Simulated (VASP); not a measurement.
# CaMg (Pm-3m) in VASP: notebook

Runs on CaMg. Level: r2SCAN. Tasks: relaxation of cell and atoms, single point.

Everything below comes from runs of VASP 6.6.1. Logs are shortened: lines on timing, memory, paths and dates and some standing lists are left out, and cuts for length are marked.

### 1 The structure

The structure is cubic, space group Pm-3m (No. 221). The conventional cell has a = 3.966 Å, b = 3.966 Å, c = 3.966 Å, α = 90.00°, β = 90.00°, γ = 90.00°. Ca (site symmetry m-3m) has 8 Mg at 3.43 Å as nearest neighbours. Mg (site symmetry m-3m) has 8 Ca at 3.43 Å as nearest neighbours.

The cell comes from a database or a generator and needn't be the stable form of this composition.

### 2 Relaxation of cell and atoms, r2SCAN

File POSCAR:

```
CaMg
1.0
    3.9661380000      0.0000000000      0.0000000000
    0.0000000000      3.9661380000      0.0000000000
    0.0000000000      0.0000000000      3.9661380000
Ca Mg
1 1
Direct
    0.0000000000      0.0000000000      0.0000000000
    0.5000000000      0.5000000000      0.5000000000
```

File INCAR.step1:

```
SYSTEM = CaMg
PREC = Accurate
ENCUT = 600
ISMEAR = 0
SIGMA = 0.1
LREAL = .FALSE.
LASPH = .TRUE.
NELM = 100
GGA = PE
ALGO = Normal
EDIFF = 1E-4
LWAVE = .TRUE.
LCHARG = .FALSE.
```

File INCAR.step2:

```
SYSTEM = CaMg
PREC = Accurate
ENCUT = 600
EDIFF = 1E-6
ISMEAR = 0
SIGMA = 0.1
LREAL = .FALSE.
LASPH = .TRUE.
NELM = 100
ALGO = Normal
ISIF = 3
LWAVE = .FALSE.
LCHARG = .FALSE.
METAGGA = R2SCAN
LMIXTAU = .TRUE.
IBRION = 2
NSW = 100
EDIFFG = -0.005
ISTART = 1
```

File KPOINTS:

```
regular mesh
0
G
  10 10 10
  0 0 0
```

Potentials or basis: VASP PAW PBE potentials, release 64 (Ca_sv, Mg).

Run with:

```
cat potpaw_PBE.64/Ca_sv/POTCAR potpaw_PBE.64/Mg/POTCAR > POTCAR
cp INCAR.step1 INCAR
mpirun -np 1 vasp_std > vasp.out
cp INCAR.step2 INCAR
mpirun -np 1 vasp_std > vasp.out
```

OUTCAR:

```text
SYSTEM = CaMg
   PREC = Accurate
   ENCUT = 600
   EDIFF = 1E-6
   ISMEAR = 0
   LREAL = .FALSE.
   LASPH = .TRUE.
   NELM = 100
   ISIF = 3
   METAGGA = R2SCAN
   IBRION = 2
   NSW = 100
   EDIFFG = -0.005
   ISTART = 1

 ion  position               nearest neighbor table
   1  0.000  0.000  0.000-
   2  0.500  0.500  0.500-

  LATTYP: Found a simple cubic cell.
 ALAT       =     3.9661380000

  Lattice vectors:

 A1 = (   3.9661380000,   0.0000000000,   0.0000000000)
 A2 = (   0.0000000000,   3.9661380000,   0.0000000000)
 A3 = (   0.0000000000,   0.0000000000,   3.9661380000)

Analysis of symmetry for initial positions (statically):
=====================================================================
 Subroutine PRICEL returns:
 Original cell was already a primitive cell.

 Routine SETGRP: Setting up the symmetry group for a
 simple cubic supercell.

 Subroutine GETGRP returns: Found 48 space group operations
 (whereof 48 operations were pure point group operations)
 out of a pool of 48 trial point group operations.

The static configuration has the point symmetry O_h .

Analysis of symmetry for dynamics (positions and initial velocities):
=====================================================================
 Subroutine PRICEL returns:
 Original cell was already a primitive cell.

 Routine SETGRP: Setting up the symmetry group for a
 simple cubic supercell.

 Subroutine GETGRP returns: Found 48 space group operations
 (whereof 48 operations were pure point group operations)
 out of a pool of 48 trial point group operations.

The dynamic configuration has the point symmetry O_h .

 Subroutine INISYM returns: Found 48 space group operations
 (whereof 48 operations are pure point group operations),
 and found     1 'primitive' translations

----------------------------------------------------------------------------------------

                                     Primitive cell

  volume of cell :      62.3883

  direct lattice vectors                    reciprocal lattice vectors
     3.966138000  0.000000000  0.000000000     0.252134444  0.000000000  0.000000000
     0.000000000  3.966138000  0.000000000     0.000000000  0.252134444  0.000000000
     0.000000000  0.000000000  3.966138000     0.000000000  0.000000000  0.252134444

  length of vectors
     3.966138000  3.966138000  3.966138000     0.252134444  0.252134444  0.252134444

  position of ions in fractional coordinates (direct lattice)
     0.000000000  0.000000000  0.000000000
     0.500000000  0.500000000  0.500000000

  ion indices of the primitive-cell ions
   primitive index   ion index
                 1           1
                 2           2

----------------------------------------------------------------------------------------

 KPOINTS: regular mesh

Automatic generation of k-mesh.
 Grid dimensions read from file:
 generate k-points for:   10   10   10

 Generating k-lattice:

  Cartesian coordinates                     Fractional coordinates (reciprocal lattice)
     0.025213444  0.000000000  0.000000000     0.100000000  0.000000000  0.000000000
     0.000000000  0.025213444  0.000000000     0.000000000  0.100000000  0.000000000
     0.000000000  0.000000000  0.025213444     0.000000000  0.000000000  0.100000000

  Length of vectors
     0.025213444  0.025213444  0.025213444

  Shift w.r.t. Gamma in fractional coordinates (k-lattice)
     0.000000000  0.000000000  0.000000000

 Subroutine IBZKPT returns following result:
 ===========================================

 Found     56 irreducible k-points:

 Following reciprocal coordinates:
            Coordinates               Weight
  0.000000  0.000000  0.000000      1.000000
  0.100000  0.000000  0.000000      6.000000
  0.200000  0.000000  0.000000      6.000000
  0.300000  0.000000  0.000000      6.000000
  0.400000  0.000000  0.000000      6.000000
  0.500000  0.000000  0.000000      3.000000
[... 16 lines left out ...]
  0.200000  0.100000  0.100000     24.000000
  0.300000  0.100000  0.100000     24.000000
 [... further k-points ...]
   k-points           NKPTS =     56   k-points in BZ     NKDIM =     56   number of bands    NBANDS=     10
   number of dos      NEDOS =    301   number of ions     NIONS =      2
   total plane-waves  NPLWV =  32768
   dimension x,y,z NGX =    32 NGY =   32 NGZ =   32
   dimension x,y,z NGXF=    64 NGYF=   64 NGZF=   64
   ions per type =               1   1
   NGX,Y,Z   is equivalent  to a cutoff of  13.41, 13.41, 13.41 a.u.
   NGXF,Y,Z  is equivalent  to a cutoff of  26.83, 26.83, 26.83 a.u.
 SYSTEM =  CaMg
   PREC   = accura    normal or accurate (medium, high low for compatibility)
   ISTART =      1    job   : 0-new  1-cont  2-samecut
   ICHARG =      0    charge: 1-file 2-atom 10-const
   ISPIN  =      1    spin polarized calculation?
   LNONCOLLINEAR =      F non collinear calculations
   LSORBIT =      F    spin-orbit coupling
   LASPH  =      T    aspherical Exc in radial PAW
   ENCUT  =  600.0 eV  44.10 Ry    6.64 a.u.   7.92  7.92  7.92*2*pi/ulx,y,z
   NELM   =    100;   NELMIN=  2; NELMDL=  0     # of ELM steps
   EDIFF  = 0.1E-05   stopping-criterion for ELM
   LREAL  =      F    real-space projection
   EDIFFG = -.5E-02   stopping-criterion for IOM
   NSW    =    100    number of steps for IOM
   IBRION =      2    ionic relax: 0-MD 1-quasi-New 2-CG
   NFREE  =      1    steps in history (QN), initial steepest desc. (CG)
   ISIF   =      3    stress and relaxation
   ISYM   =      2    0-nonsym 1-usesym 2-fastsym
   POTIM  = 0.5000    time-step for ionic-motion
   TEBEG  =    0.0;   TEEND  =   0.0 temperature during run
   PSTRESS=    0.0 pullay stress
   NELECT =      12.0000    total number of electrons
   NUPDOWN=      -1.0000    fix difference up-down
   EMIN   =  10.00;   EMAX   =-10.00  energy-range for DOS
   EFERMI =   0.00;   METHOD = LEGACY
   ISMEAR =     0;   SIGMA  =   0.10  broadening in eV -4-tet -1-fermi 0-gaus
   EFERMI_NEDOS =   21; number of points for ismear=-14 and -15
   IALGO  =     38    algorithm
   IMIX   =      4    mixing-type and parameters
     AMIX     =   0.40;   BMIX     =  1.00
     AMIX_MAG =   1.60;   BMIX_MAG =  1.00
  volume/ion in A,a.u.               =      31.19       210.51
  Fermi-wavevector in a.u.,A,eV,Ry     =   0.945005  1.785800 12.150471  0.893034
  Thomas-Fermi vector in A             =   2.072865
   LORBIT       =      0    0 simple, 1 ext, 2 COOP (PROOUT), +10 PAW based schemes
   METAGGA = R2SCAN    functional components
   LHFCALC =     F    Hartree Fock is set to
   AEXX    =    0.0000 exact exchange contribution
   IVDW    =     0    specifies the selected vdW correction
   LEPSILON=     F    determine dielectric tensor
   LRPA    =     F    only Hartree local field effects (RPA)
 conjugate gradient relaxation of ions
 non-spin polarized calculation
 Gauss-broadening in eV      SIGMA  =   0.10
  energy-cutoff  :      600.00
  volume of cell :       62.39
 maximum number of plane-waves:      2103
 NGX is ok and might be reduce to    32
   NGX = 15   NGY = 15   NGZ = 15

--------------------------------------- Ionic step        1  -------------------------------------------

 number of electron      12.0000000 magnetization

 Free energy of the ion-electron system (eV)
  ---------------------------------------------------
  ext. energy  EPLUGINS =         0.00000000
  ---------------------------------------------------
  free energy    TOTEN  =       -11.34157304 eV

  energy without entropy =      -11.33129424  energy(sigma->0) =      -11.33643364

------------------------ aborting loop because EDIFF is reached ----------------------------------------

  FORCE on cell =-STRESS in cart. coord.  units (eV):
  Direction    XX          YY          ZZ          XY          YZ          ZX
  --------------------------------------------------------------------------------------
  -------------------------------------------------------------------------------------
  Total        0.0501880      0.0501880      0.0501880     -0.0000000     -0.0000000      0.0000000
  in kB        1.2888644      1.2888644      1.2888644     -0.0000000     -0.0000000      0.0000000
  external PRESSURE =       1.2888644 kB  Pullay stress =       0.0000000 kB
[... 129 lines left out ...]
  energy  without entropy=      -11.3312949712  energy(sigma->0) =      -11.33647698

--------------------------------------- Ionic step        5  -------------------------------------------

 number of electron      12.0000000 magnetization

 Free energy of the ion-electron system (eV)
  ---------------------------------------------------
  ext. energy  EPLUGINS =         0.00000000
  ---------------------------------------------------
  free energy    TOTEN  =       -11.34167504 eV

  energy without entropy =      -11.33132959  energy(sigma->0) =      -11.33650232

 E-fermi :   2.1309     XC(G=0):  -8.6532

 val. band max:        2.1296027508   @ k =   0.5000   0.4000   0.2000
 cond. band min:       2.1351083548   @ k =   0.5000   0.4000   0.3000
 fundamental gap:      0.0055056041
 Fermi energy:         2.1309072207

 k-point     1 :       0.0000    0.0000    0.0000
  band No.  band energies     occupation
      1     -41.1119      2.00000
      2     -21.2068      2.00000
      3     -21.2068      2.00000
      4     -21.2068      2.00000
      5      -3.2759      2.00000
      6       3.3779      0.00000
      7       3.3779      0.00000
      8       6.4092      0.00000
      9       6.4092      0.00000
     10       6.4092      0.00000
[... 287 lines left out ...]
 k-point    24 :       0.3000    0.1000    0.1000
  band No.  band energies     occupation
      1     -41.1085      2.00000
      2     -21.2525      2.00000
      3     -21.2090      2.00000
      4     -21.2085      2.00000
      5      -2.1124      2.00000
      6       1.6083      2.00000
      7       3.6177      0.00000
      8       4.7615      0.00000
      9       4.9286      0.00000
     10       6.1000      0.00000

 [... further k-points ...]

------------------------ aborting loop because EDIFF is reached ----------------------------------------

  FORCE on cell =-STRESS in cart. coord.  units (eV):
  Direction    XX          YY          ZZ          XY          YZ          ZX
  --------------------------------------------------------------------------------------
  -------------------------------------------------------------------------------------
  Total        0.0009439      0.0009439      0.0009439      0.0000000      0.0000000      0.0000000
  in kB        0.0241189      0.0241189      0.0241189      0.0000000      0.0000000      0.0000000
  external PRESSURE =       0.0241189 kB  Pullay stress =       0.0000000 kB
[... 17 lines left out ...]
  FREE ENERGIE OF THE ION-ELECTRON SYSTEM (eV)
  ---------------------------------------------------
  free  energy   TOTEN  =       -11.3416750442 eV

  energy  without entropy=      -11.3313295938  energy(sigma->0) =      -11.33650232

 reached required accuracy - stopping structural energy minimisation
```

Wall time 2.5 min (1 thread of Intel Xeon 6975P-C (Granite Rapids), shared host); peak memory 0.24 GiB.

What came out:

```yaml
Free_energy: -11.3417 eV
Relaxed_volume: 31.35 Å³/atom
Relaxed_cell: a = 3.973 Å, b = 3.973 Å, c = 3.973 Å, α = 90.00°, β = 90.00°, γ = 90.00°
Space_group_after_relaxing_to_0.05_Å: Pm-3m (No. 221)
Energy_gained_by_relaxing: 0.1 meV/atom
Ionic_steps: 5
Pressure_after_relaxing: 0.0 GPa
Band_gap_on_the_k_mesh: none (metal or under the smearing width)
```

The path:
| step | energy change (eV) | largest force (eV/Å) | pressure (GPa) | volume (Å³) |
| --- | --- | --- | --- | --- |
| 1 | 0.0000 | 0.0000 | 0.13 | 62.39 |
| 2 | -0.0001 | 0.0000 | 0.07 | 62.62 |
| 3 | 0.0000 | 0.0000 | -0.05 | 62.90 |
| 4 | -0.0001 | 0.0000 | -0.04 | 62.79 |
| 5 | -0.0001 | 0.0000 | 0.00 | 62.70 |

Final structure:
```yaml
crystal:
  lattice:
    - [3.97276, 0.00000, 0.00000]
    - [0.00000, 3.97276, 0.00000]
    - [0.00000, 0.00000, 3.97276]
  atoms:
    - { symbol: Ca, position: [0.00000, 0.00000, 0.00000] }
    - { symbol: Mg, position: [0.50000, 0.50000, 0.50000] }
```

Caveat: the PAW data sets were made with another functional, which shifts forces and pressure a little.

[end of part 1 of 2]
